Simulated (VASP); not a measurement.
# TePd (P6_3/mmc) in VASP: a series of runs, part 2 of 2

VASP 6.6.1. Earlier steps stand in the parts before.

**4. Relaxation of shape and atoms at fixed volume, PBEsol (volume scaled by 0.94)**

INCAR

```
PREC     = Accurate       # precision mode
ENCUT    = 600            # plane-wave cutoff, eV
EDIFF    = 1E-7           # SCF threshold, eV
ISMEAR   = 0              # smearing method
SIGMA    = 0.1            # smearing width, eV
LREAL    = F              # projectors in reciprocal space
LASPH    = T              # aspherical terms in the spheres
NELM     = 80             # most SCF steps
ALGO     = Normal         # electronic algorithm
ISIF     = 4              # what is computed and relaxed
LWAVE    = F              # write WAVECAR
LCHARG   = F              # write CHGCAR
GGA      = PS             # functional
IBRION   = 2              # ionic algorithm
NSW      = 50             # ionic steps
EDIFFG   = -0.01          # ionic threshold
```

KPOINTS

```
regular mesh
0
Gamma
  12 12 8
```

POSCAR

```
TePd
1.0
    4.0721033944      0.0000000000      0.0000000000
   -2.0360516972      3.5265449864      0.0000000000
    0.0000000000      0.0000000000      5.5032695504
Te Pd
2 2
Direct
    0.3333333333      0.6666666667      0.2500000000
    0.6666666667      0.3333333333      0.7500000000
    0.0000000000      0.0000000000      0.0000000000
    0.0000000000      0.0000000000      0.5000000000
```

Potentials or basis: VASP PAW PBE potentials, release 64 (Te, Pd).

Command:

```bash
> cat potpaw_PBE.64/Te/POTCAR potpaw_PBE.64/Pd/POTCAR > POTCAR
> mpirun -np 1 vasp_std > vasp.out
```

OUTCAR:

```text
PREC = Accurate
   ENCUT = 600
   EDIFF = 1E-7
   ISMEAR = 0
   LREAL = F
   LASPH = T
   NELM = 80
   ISIF = 4
   GGA = PS
   IBRION = 2
   NSW = 50
   EDIFFG = -0.01

 ion  position               nearest neighbor table
   1  0.333  0.667  0.250-   3 2.72   4 2.72   3 2.72   4 2.72   3 2.72   4 2.72   2 3.62   2 3.62
                             2 3.62   2 3.62   2 3.62   2 3.62
   2  0.667  0.333  0.750-   3 2.72   4 2.72   3 2.72   4 2.72   3 2.72   4 2.72   1 3.62   1 3.62
                             1 3.62   1 3.62   1 3.62   1 3.62
[... 810 lines left out ...]
  -------------------------------------------------------------------------------------
  Total        4.1691766      4.1691766      4.1343356      0.0000000      0.0000000      0.0000000
  in kB       84.5224094     84.5224094     83.8160709      0.0000000      0.0000000      0.0000000
  external PRESSURE =      84.2869633 kB  Pullay stress =       0.0000000 kB

 VOLUME and BASIS-vectors are now :
 -----------------------------------------------------------------------------
  energy-cutoff  :      600.00
  volume of cell :       79.03
      direct lattice vectors                 reciprocal lattice vectors
     4.073648685 -0.000000000  0.000000000     0.245480177  0.141728046 -0.000000000
    -2.036824343  3.527883248  0.000000000     0.000000000  0.283456092 -0.000000000
     0.000000000  0.000000000  5.499095141    -0.000000000 -0.000000000  0.181848099

 POSITION                                       TOTAL-FORCE (eV/Angst)
 -----------------------------------------------------------------------------------
     -0.00000      2.35192      1.37477         0.000000     -0.000000      0.000000
      2.03682      1.17596      4.12432        -0.000000      0.000000     -0.000000
      4.07365     -0.00000      0.00000        -0.000000      0.000000      0.000000
      4.07365      0.00000      2.74955        -0.000000     -0.000000      0.000000
 -----------------------------------------------------------------------------------
    total drift:                               -0.000000      0.000000      0.000000

  FREE ENERGIE OF THE ION-ELECTRON SYSTEM (eV)
  ---------------------------------------------------
  free  energy   TOTEN  =       -20.3905189881 eV

  energy  without entropy=      -20.3775686239  energy(sigma->0) =      -20.38404381

 reached required accuracy - stopping structural energy minimisation
```

OSZICAR:

```text
N       E                     dE             d eps       ncg     rms          rms(c)
DAV:   1     0.197100067201E+03    0.19710E+03   -0.15556E+04  3800   0.160E+03
DAV:   2    -0.110386088292E+02   -0.20814E+03   -0.19758E+03  4180   0.301E+02
[... 13 lines left out ...]
   1 F= -.20390471E+02 E0= -.20383998E+02  d E =-.203905E+02
       N       E                     dE             d eps       ncg     rms          rms(c)
DAV:   1    -0.203906318323E+02   -0.16118E-03   -0.66940E-03  3904   0.583E-01    0.577E-02
DAV:   2    -0.203905474950E+02    0.84337E-04   -0.12194E-04  4152   0.106E-01    0.309E-02
DAV:   3    -0.203905221688E+02    0.25326E-04   -0.42223E-05  4188   0.585E-02    0.120E-02
DAV:   4    -0.203905189504E+02    0.32184E-05   -0.76827E-06  4220   0.235E-02    0.555E-03
DAV:   5    -0.203905189881E+02   -0.37734E-07   -0.62651E-07  4040   0.586E-03
   2 F= -.20390519E+02 E0= -.20384044E+02  d E =-.483803E-04
```

CONTCAR:

```text
TePd
   1.00000000000000
     4.0736486852130414   -0.0000000000000000    0.0000000000000000
    -2.0368243426065207    3.5278832475016229    0.0000000000000000
     0.0000000000000000    0.0000000000000000    5.4990951408895361
  Te              Pd
     2     2
Direct
     0.3333333332999970    0.6666666667000030    0.2500000000000000
     0.6666666667000030    0.3333333332999970    0.7500000000000000
     1.0000000000000000    0.0000000000000000    0.0000000000000000
     1.0000000000000000    0.0000000000000000    0.5000000000000000

  0.00000000E+00  0.00000000E+00  0.00000000E+00
  0.00000000E+00  0.00000000E+00  0.00000000E+00
  0.00000000E+00  0.00000000E+00  0.00000000E+00
  0.00000000E+00  0.00000000E+00  0.00000000E+00
```

Run time: 4.8 min. Hardware: 1 thread of Oxide Virtual Turin-like, shared host; peak memory 0.32 GiB.

What came out:

* Free energy: -20.3905 eV
* Energy gained by relaxing: 0.0 meV/atom
* Ionic steps: 2
* Pressure after relaxing: 8.4 GPa
* Band gap on the k mesh: zero (band 16 reaches 11.14 eV, above the bottom of band 17 at 9.70 eV)

Final structure:
```yaml
crystal:
  lattice:
    - [4.07365, 0.00000, 0.00000]
    - [-2.03682, 3.52788, 0.00000]
    - [0.00000, 0.00000, 5.49910]
  atoms:
    - { symbol: Te, position: [0.33333, 0.66667, 0.25000] }
    - { symbol: Te, position: [0.66667, 0.33333, 0.75000] }
    - { symbol: Pd, position: [0.00000, 0.00000, 0.00000] }
    - { symbol: Pd, position: [0.00000, 0.00000, 0.50000] }
```

Levels at points of the mesh, in eV from the Fermi level:
```tsv
k point	band 13	band 14	band 15	band 16	band 17	band 18	band 19	band 20
(0.00, 0.00, 0.00)	-1.23	-1.23	-0.21	0.58	1.92	1.92	2.05	3.81
(0.50, 0.00, 0.00)	-2.57	-2.43	-2.36	-1.61	0.95	2.48	3.85	3.94
(0.00, 0.00, 0.50)	-1.96	-1.96	0.92	0.92	0.92	0.92	4.53	4.53
(0.50, 0.00, 0.50)	-2.96	-2.96	-0.56	-0.56	0.55	0.55	3.47	3.47
```

Caveat: the PAW data sets were made with another functional, which shifts forces and pressure a little; spin-orbit coupling is left out, which moves the levels of the heavy elements.

**5. The runs side by side**

| task | cell | cutoff (eV) | gap on the mesh (eV) | pressure (GPa) |
| --- | --- | --- | --- | --- |
| single point | a = 4.157, b = 4.157, c = 5.618 Å, angles 90.0, 90.0, 120.0°, 4 atoms | 520 | none | 0.0 |
| relaxation of shape and atoms at fixed volume | relaxed from a = 4.238, b = 4.238, c = 5.728 Å, angles 90.0, 90.0, 120.0°, 4 atoms | 600 | none | -5.9 |
| relaxation of shape and atoms at fixed volume | relaxed from a = 4.072, b = 4.072, c = 5.503 Å, angles 90.0, 90.0, 120.0°, 4 atoms | 600 | none | 8.4 |

Alike in all rows: level PBEsol; potentials or basis VASP PAW PBE potentials, release 64 (Te, Pd); no spin polarisation; k mesh 12 × 12 × 8; smearing gaussian 0.1 eV.

Caveats: the PAW data sets were made with another functional, which shifts forces and pressure a little; spin-orbit coupling is left out, which moves the levels of the heavy elements.

Absolute energies hang on the potentials; compare differences alone.
